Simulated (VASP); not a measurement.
# Bi2MoO6 (Pca2_1) in VASP: single point with LDA

Aim: the single point of Bi2MoO6 with LDA.

Program: VASP 6.6.1. These are calculated values, not measurements. Logs are shortened: lines on timing, memory, paths and dates and some standing lists are left out, and cuts for length are marked.

### Step 1. The cell of the first run

Symmetry: Pca2_1, No. 29, orthorhombic system. The conventional cell has a = 5.404 Å, b = 16.072 Å, c = 5.385 Å, α = 90.00°, β = 90.00°, γ = 90.00°. Bi (site symmetry 1) has 7 O at 2.20 to 3.01 Å within 3.1 Å. Within 2.9 Å of Bi (site symmetry 1) lie 7 O at 2.19 to 2.86 Å. Within 2.3 Å of Mo (site symmetry 1) lie 6 O at 1.77 to 2.18 Å. Within 3.1 Å of O (site symmetry 1) lie 4 Bi at 2.20 to 2.42 Å and 7 O at 2.69 to 3.01 Å. Within 2.8 Å of O (site symmetry 1) lie 1 Mo at 1.85 Å and 2 Bi at 2.44 to 2.54 Å and 5 O at 2.59 to 2.74 Å. Within 2.6 Å of O (site symmetry 1) lie 1 Mo at 1.84 Å and 2 Bi at 2.47 Å and 2 O at 2.57 to 2.58 Å. O (site symmetry 1) has 4 Bi at 2.19 to 2.44 Å and 7 O at 2.69 to 2.99 Å within 3.0 Å. Within 2.4 Å of O (site symmetry 1) lie 2 Mo at 1.78 to 2.17 Å.

### Step 2. Single point, LDA

Input file INCAR:

```
PREC = Accurate ; ENCUT = 520
EDIFF = 1E-6 ; ISMEAR = 0
SIGMA = 0.01 ; LREAL = Auto
LASPH = True ; NELM = 60
ALGO = Normal ; ISIF = 2
LWAVE = False ; LCHARG = False
GGA = CA ; NBANDS = 184
```

Input file KPOINTS:

```
regular mesh
0
Gamma
  3 1 3
```

Input file POSCAR:

```
Bi2MoO6
1.0
    5.4039142462      0.0000000000      0.0000000000
    0.0000000000     16.0721961834      0.0000000000
    0.0000000000      0.0000000000      5.3853244970
Bi Mo O
8 4 24
Direct
    0.9821947070      0.9214899280      0.9741094182
    0.0178052930      0.0785100720      0.4741094182
    0.5178052930      0.9214899280      0.4741094182
    0.4821947070      0.0785100720      0.9741094182
    0.0195088238      0.5787483355      0.9582493321
    0.9804911762      0.4212516645      0.4582493321
    0.4804911762      0.5787483355      0.4582493321
    0.5195088238      0.4212516645      0.9582493321
    0.5079821830      0.7504485411     -0.0285785923
    0.4920178170      0.2495514589      0.4714214077
    0.9920178170      0.7504485411      0.4714214077
    0.0079821830      0.2495514589     -0.0285785923
    0.7561734451      0.0021335627      0.2480753813
    0.2438265549      0.9978664373      0.7480753813
    0.7438265549      0.0021335627      0.7480753813
    0.2561734451      0.9978664373      0.2480753813
    0.5590016158      0.8600039697      0.0614481274
    0.4409983842      0.1399960303      0.5614481274
    0.9409983842      0.8600039697      0.5614481274
    0.0590016158      0.1399960303      0.0614481274
    0.0710914601      0.6414204819      0.5432726518
    0.9289085399      0.3585795181      1.0432726518
    0.4289085399      0.6414204819      1.0432726518
    0.5710914601      0.3585795181      0.5432726518
    0.7425988620      0.5016794265      0.2320057354
    0.2574011380      0.4983205735      0.7320057354
    0.7574011380      0.5016794265      0.7320057354
    0.2425988620      0.4983205735      0.2320057354
    0.7052202978      0.7327250519      0.3186463250
    0.2947797022      0.2672749481      0.8186463250
    0.7947797022      0.7327250519      0.8186463250
    0.2052202978      0.2672749481      0.3186463250
    0.1902878094      0.7678880415      0.2152716210
    0.8097121906      0.2321119585      0.7152716210
    0.3097121906      0.7678880415      0.7152716210
    0.6902878094      0.2321119585      0.2152716210
```

Potentials or basis: VASP PAW LDA potentials, release 64 (Bi_d, Mo_sv, O).

Started as:

```
cat potpaw_LDA.64/Bi_d/POTCAR potpaw_LDA.64/Mo_sv/POTCAR potpaw_LDA.64/O/POTCAR > POTCAR
mpirun -np 1 vasp_std > vasp.out
```

OUTCAR:

```text
PREC = Accurate
   ENCUT = 520
   EDIFF = 1E-6
   ISMEAR = 0
   LREAL = Auto
   LASPH = True
   NELM = 60
   ISIF = 2
   GGA = CA

 ion  position               nearest neighbor table
   1  0.982  0.921  0.974-  15 2.20  14 2.23  13 2.31  16 2.42  19 2.44  17 2.54   3 3.68   3 3.68
                             2 3.70   2 3.70   4 3.70   4 3.70
   2  0.018  0.079  0.474-  16 2.20  13 2.23  14 2.31  15 2.42  20 2.44  18 2.54   4 3.68   4 3.68
                             1 3.70   1 3.70   3 3.70   3 3.70
   3  0.518  0.921  0.474-  13 2.20  16 2.23  15 2.31  14 2.42  17 2.44  19 2.54   1 3.68   1 3.68
                             4 3.70   4 3.70   2 3.70   2 3.70
   4  0.482  0.079  0.974-  14 2.20  15 2.23  16 2.31  13 2.42  18 2.44  20 2.54   2 3.68   2 3.68
                             3 3.70   3 3.70   1 3.70   1 3.70
   5  0.020  0.579  0.958-  26 2.19  27 2.24  28 2.30  25 2.44  21 2.47  23 2.47  31 2.86   7 3.67
                             7 3.67   6 3.70   6 3.70   8 3.70   8 3.70
   6  0.980  0.421  0.458-  25 2.19  28 2.24  27 2.30  26 2.44  22 2.47  24 2.47  32 2.86   8 3.67
                             8 3.67   5 3.70   5 3.70   7 3.70   7 3.70
   7  0.480  0.579  0.458-  28 2.19  25 2.24  26 2.30  27 2.44  23 2.47  21 2.47  29 2.86   5 3.67
                             5 3.67   8 3.70   8 3.70   6 3.70   6 3.70
   8  0.520  0.421  0.958-  27 2.19  26 2.24  25 2.30  28 2.44  24 2.47  22 2.47  30 2.86   6 3.67
                             6 3.67   7 3.70   7 3.70   5 3.70   5 3.70
   9  0.508  0.750  0.971-  35 1.77  31 1.78  23 1.84  17 1.85  29 2.17  33 2.18
[... 13 lines left out ...]
  23  0.429  0.641  0.043-   9 1.84   7 2.47   5 2.47
  24  0.571  0.359  0.543-  10 1.84   8 2.47   6 2.47
  25  0.743  0.502  0.232-   6 2.19   7 2.24   8 2.30   5 2.44
  26  0.257  0.498  0.732-   5 2.19   8 2.24   7 2.30   6 2.44
  27  0.757  0.502  0.732-   8 2.19   5 2.24   6 2.30   7 2.44
  28  0.243  0.498  0.232-   7 2.19   6 2.24   5 2.30   8 2.44
  29  0.705  0.733  0.319-  11 1.78   9 2.17   7 2.86
  30  0.295  0.267  0.819-  12 1.78  10 2.17   8 2.86
  31  0.795  0.733  0.819-   9 1.78  11 2.17   5 2.86
  32  0.205  0.267  0.319-  10 1.78  12 2.17   6 2.86
  33  0.190  0.768  0.215-  11 1.77   9 2.18
  34  0.810  0.232  0.715-  12 1.77  10 2.18
  35  0.310  0.768  0.715-   9 1.77  11 2.18
  36  0.690  0.232  0.215-  10 1.77  12 2.18

  LATTYP: Found a simple orthorhombic cell.
 ALAT       =     5.3853244970
 B/A-ratio  =     1.0034519274
 C/A-ratio  =     2.9844434058

  Lattice vectors:

 A1 = (   0.0000000000,   0.0000000000,   5.3853244970)
 A2 = (   5.4039142462,   0.0000000000,   0.0000000000)
 A3 = (   0.0000000000,  16.0721961834,   0.0000000000)

Analysis of symmetry for initial positions (statically):
=====================================================================
 Subroutine PRICEL returns:
 Original cell was already a primitive cell.

 Routine SETGRP: Setting up the symmetry group for a
 simple orthorhombic supercell.

 Subroutine GETGRP returns: Found  4 space group operations
 (whereof  1 operations were pure point group operations)
 out of a pool of  8 trial point group operations.

The static configuration has the point symmetry C_1 .
 The point group associated with its full space group is C_2v.

Analysis of symmetry for dynamics (positions and initial velocities):
=====================================================================
 Subroutine PRICEL returns:
 Original cell was already a primitive cell.

 Routine SETGRP: Setting up the symmetry group for a
 simple orthorhombic supercell.

 Subroutine GETGRP returns: Found  4 space group operations
 (whereof  1 operations were pure point group operations)
 out of a pool of  8 trial point group operations.

The dynamic configuration has the point symmetry C_1 .
 The point group associated with its full space group is C_2v.

 Subroutine INISYM returns: Found  4 space group operations
 (whereof  1 operations are pure point group operations),
 and found     1 'primitive' translations

----------------------------------------------------------------------------------------

                                     Primitive cell

  volume of cell :     467.7303

  direct lattice vectors                    reciprocal lattice vectors
     5.403914246  0.000000000  0.000000000     0.185051049  0.000000000  0.000000000
     0.000000000 16.072196183  0.000000000     0.000000000  0.062219250  0.000000000
     0.000000000  0.000000000  5.385324497     0.000000000  0.000000000  0.185689832

  length of vectors
     5.403914246 16.072196183  5.385324497     0.185051049  0.062219250  0.185689832

  position of ions in fractional coordinates (direct lattice)
[... 77 lines left out ...]

 KPOINTS: regular mesh

Automatic generation of k-mesh.
 Grid dimensions read from file:
 generate k-points for:    3    1    3

 Generating k-lattice:

  Cartesian coordinates                     Fractional coordinates (reciprocal lattice)
     0.061683683  0.000000000  0.000000000     0.333333333  0.000000000  0.000000000
     0.000000000  0.062219250  0.000000000     0.000000000  1.000000000  0.000000000
     0.000000000  0.000000000  0.061896611     0.000000000  0.000000000  0.333333333

  Length of vectors
     0.061683683  0.062219250  0.061896611

  Shift w.r.t. Gamma in fractional coordinates (k-lattice)
     0.000000000  0.000000000  0.000000000

 Subroutine IBZKPT returns following result:
 ===========================================

 Found      4 irreducible k-points:

 Following reciprocal coordinates:
            Coordinates               Weight
  0.000000  0.000000  0.000000      1.000000
  0.333333  0.000000  0.000000      2.000000
  0.000000  0.000000  0.333333      2.000000
  0.333333  0.000000  0.333333      4.000000
   k-points           NKPTS =      4   k-points in BZ     NKDIM =      4   number of bands    NBANDS=    184
   number of dos      NEDOS =    301   number of ions     NIONS =     36
   total plane-waves  NPLWV = 192000
   dimension x,y,z NGX =    40 NGY =  120 NGZ =   40
   dimension x,y,z NGXF=    80 NGYF=  240 NGZF=   80
   ions per type =               8   4  24
   NGX,Y,Z   is equivalent  to a cutoff of  12.31, 12.41, 12.35 a.u.
   NGXF,Y,Z  is equivalent  to a cutoff of  24.61, 24.82, 24.70 a.u.
 SYSTEM =  unknown system
   PREC   = accura    normal or accurate (medium, high low for compatibility)
   ISTART =      0    job   : 0-new  1-cont  2-samecut
   ICHARG =      2    charge: 1-file 2-atom 10-const
   ISPIN  =      1    spin polarized calculation?
   LNONCOLLINEAR =      F non collinear calculations
   LSORBIT =      F    spin-orbit coupling
   LASPH  =      T    aspherical Exc in radial PAW
   ENCUT  =  520.0 eV  38.22 Ry    6.18 a.u.  10.05 29.88 10.01*2*pi/ulx,y,z
   NELM   =     60;   NELMIN=  2; NELMDL= -5     # of ELM steps
   EDIFF  = 0.1E-05   stopping-criterion for ELM
   LREAL  =      T    real-space projection
   EDIFFG = 0.1E-04   stopping-criterion for IOM
   NSW    =      0    number of steps for IOM
   IBRION =     -1    ionic relax: 0-MD 1-quasi-New 2-CG
   NFREE  =      0    steps in history (QN), initial steepest desc. (CG)
   ISIF   =      2    stress and relaxation
   ISYM   =      2    0-nonsym 1-usesym 2-fastsym
   POTIM  = 0.5000    time-step for ionic-motion
   TEBEG  =    0.0;   TEEND  =   0.0 temperature during run
   PSTRESS=    0.0 pullay stress
   NELECT =     320.0000    total number of electrons
   NUPDOWN=      -1.0000    fix difference up-down
   EMIN   =  10.00;   EMAX   =-10.00  energy-range for DOS
   EFERMI =   0.00;   METHOD = LEGACY
   ISMEAR =     0;   SIGMA  =   0.01  broadening in eV -4-tet -1-fermi 0-gaus
   EFERMI_NEDOS =   21; number of points for ismear=-14 and -15
   IALGO  =     38    algorithm
   IMIX   =      4    mixing-type and parameters
     AMIX     =   0.40;   BMIX     =  1.00
     AMIX_MAG =   1.60;   BMIX_MAG =  1.00
  volume/ion in A,a.u.               =      12.99        87.68
  Fermi-wavevector in a.u.,A,eV,Ry     =   1.442535  2.725996 28.312455  2.080907
  Thomas-Fermi vector in A             =   2.561044
   LORBIT       =      0    0 simple, 1 ext, 2 COOP (PROOUT), +10 PAW based schemes
   GGA     = CA    functional components
   LHFCALC =     F    Hartree Fock is set to
   AEXX    =    0.0000 exact exchange contribution
   IVDW    =     0    specifies the selected vdW correction
   LEPSILON=     F    determine dielectric tensor
   LRPA    =     F    only Hartree local field effects (RPA)
 non-spin polarized calculation
 Gauss-broadening in eV      SIGMA  =   0.01
  energy-cutoff  :      520.00
  volume of cell :      467.73
 maximum number of plane-waves:     12606
   NGX = 21   NGY = 59   NGZ = 21

 number of electron     320.0000108 magnetization

 Free energy of the ion-electron system (eV)
  ---------------------------------------------------
  ext. energy  EPLUGINS =         0.00000000
  ---------------------------------------------------
  free energy    TOTEN  =      -282.44383315 eV

  energy without entropy =     -282.44383315  energy(sigma->0) =     -282.44383315

 E-fermi :   5.9321     XC(G=0): -11.7043

 val. band max:        5.7559158407   @ k =   0.0000   0.0000   0.0000
 cond. band min:       7.5695623378   @ k =   0.0000   0.0000   0.0000
 fundamental gap:      1.8136464971
 Fermi energy:         5.9320617854

 k-point     1 :       0.0000    0.0000    0.0000
  band No.  band energies     occupation
      1     -55.6191      2.00000
      2     -55.6191      2.00000
      3     -55.6146      2.00000
      4     -55.6146      2.00000
      5     -30.2058      2.00000
      6     -30.2058      2.00000
[... 689 lines left out ...]
    171       9.3287      0.00000
    172       9.3702      0.00000
 [bands above 172 left out]

------------------------ aborting loop because EDIFF is reached ----------------------------------------

  FORCE on cell =-STRESS in cart. coord.  units (eV):
  Direction    XX          YY          ZZ          XY          YZ          ZX
  --------------------------------------------------------------------------------------
  -------------------------------------------------------------------------------------
  Total        2.2434429      2.7197595      1.8474643      0.0000000      0.0000000      0.0000000
  in kB        7.6847556      9.3163445      6.3283587      0.0000000      0.0000000      0.0000000
  external PRESSURE =       7.7764862 kB  Pullay stress =       0.0000000 kB

 VOLUME and BASIS-vectors are now :
 -----------------------------------------------------------------------------
  energy-cutoff  :      520.00
  volume of cell :      467.73
      direct lattice vectors                 reciprocal lattice vectors
     5.403914246  0.000000000  0.000000000     0.185051049  0.000000000  0.000000000
     0.000000000 16.072196183  0.000000000     0.000000000  0.062219250  0.000000000
     0.000000000  0.000000000  5.385324497     0.000000000  0.000000000  0.185689832

 POSITION                                       TOTAL-FORCE (eV/Angst)
 -----------------------------------------------------------------------------------
      5.30770     14.81037      5.24590         0.012693     -0.081221      0.024379
      0.09622      1.26183      2.55323        -0.012693      0.081221      0.024379
      2.79818     14.81037      2.55323        -0.012693     -0.081221      0.024379
      2.60574      1.26183      5.24590         0.012693      0.081221      0.024379
      0.10542      9.30176      5.16048        -0.015774      0.072055      0.016961
      5.29849      6.77044      2.46782         0.015774     -0.072055      0.016961
[... 28 lines left out ...]
      1.67366     12.34165      3.85197        -0.104940      0.029278     -0.140298
      3.73026      3.73055      1.15931         0.104940     -0.029278     -0.140298
 -----------------------------------------------------------------------------------
    total drift:                                0.000000      0.000000     -0.078968

  FREE ENERGIE OF THE ION-ELECTRON SYSTEM (eV)
  ---------------------------------------------------
  free  energy   TOTEN  =      -282.4438331500 eV

  energy  without entropy=     -282.4438331500  energy(sigma->0) =     -282.44383315
```

Wall time 13 min (1 thread of AMD EPYC 7R13 (Zen 3), shared host); peak memory 0.43 GiB.

What came out:

- Free energy: -282.4438 eV
- Pressure: 0.8 GPa
- Largest force: 0.179 eV/Å
- Band gap on the k mesh: 1.81 eV

Forces in eV/Å, atoms in the order of the input:
```
Bi   0.013 -0.081  0.024
Bi  -0.013  0.081  0.024
Bi  -0.013 -0.081  0.024
Bi   0.013  0.081  0.024
Bi  -0.016  0.072  0.017
Bi   0.016 -0.072  0.017
Bi   0.016  0.072  0.017
Bi  -0.016 -0.072  0.017
Mo  -0.045 -0.004  0.173
Mo   0.045  0.004  0.173
Mo   0.045 -0.004  0.173
Mo  -0.045  0.004  0.173
O   -0.001  0.011 -0.014
O    0.001 -0.011 -0.014
O    0.001  0.011 -0.014
O   -0.001 -0.011 -0.014
O    0.024  0.146  0.024
O   -0.024 -0.146  0.024
O   -0.024  0.146  0.024
O    0.024 -0.146  0.024
O    0.026 -0.139  0.013
O   -0.026  0.139  0.013
O   -0.026 -0.139  0.013
O    0.026  0.139  0.013
O    0.004  0.012 -0.011
O   -0.004 -0.012 -0.011
O   -0.004  0.012 -0.011
O    0.004 -0.012 -0.011
O   -0.145 -0.025 -0.086
O    0.145  0.025 -0.086
O    0.145 -0.025 -0.086
O   -0.145  0.025 -0.086
O    0.105  0.029 -0.140
O   -0.105 -0.029 -0.140
O   -0.105  0.029 -0.140
O    0.105 -0.029 -0.140
```

Levels at points of the mesh, in eV from the valence-band top:
| k point | band 156 | band 157 | band 158 | band 159 | band 160 | band 161 | band 162 | band 163 | band 164 | band 165 |
| --- | --- | --- | --- | --- | --- | --- | --- | --- | --- | --- |
| (0.00, 0.00, 0.00) | -0.58 | -0.56 | -0.40 | -0.14 | 0.00 | 1.81 | 1.85 | 2.62 | 2.71 | 2.75 |

Caveat: spin-orbit coupling is left out, which moves the levels of the heavy elements. As with any semilocal functional, this LDA gap is likely too small.
